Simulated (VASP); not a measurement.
# ScZn: single point with PBEsol

ScZn:

```
CELL_PARAMETERS angstrom
3.35000 0.00000 0.00000
0.00000 3.35000 0.00000
0.00000 0.00000 3.35000
ATOMIC_POSITIONS crystal
Sc 0.00000 0.00000 0.00000
Zn 0.50000 0.50000 0.50000
```

* Program: VASP 6.6.1
* Task: single point
* Functional: PBEsol
* Potentials or basis: VASP PAW PBE potentials, release 64 (Sc_sv, Zn)
* Cutoff: 520 eV
* k mesh: 10 × 10 × 10
* Occupations: methfessel-paxton, width 0.15 eV
* Spin: no spin polarisation

- Pressure: -3.1 GPa

Levels at points of the mesh, in eV from the Fermi level:
| k point | band 9 | band 10 | band 11 | band 12 | band 13 | band 14 | band 15 | band 16 |
| --- | --- | --- | --- | --- | --- | --- | --- | --- |
| (0.00, 0.00, 0.00) | -6.84 | -6.84 | 0.08 | 0.08 | 2.90 | 2.90 | 2.90 | 5.39 |
| (0.50, 0.00, 0.00) | -6.81 | -4.41 | -3.62 | 0.36 | 1.20 | 1.20 | 2.92 | 3.87 |
| (0.50, 0.50, 0.00) | -6.67 | -3.55 | -0.60 | -0.60 | 0.22 | 2.10 | 2.10 | 3.61 |
| (0.50, 0.50, 0.50) | -6.66 | -1.67 | -1.67 | -1.67 | 0.76 | 3.67 | 3.67 | 4.96 |

Run time: 16 s on 1 thread of AMD EPYC 9R45 96-Core Processor (Zen 5), on a shared host, peak memory 0.15 GiB.

Caveat: the PAW data sets were made with another functional, which shifts forces and pressure a little.
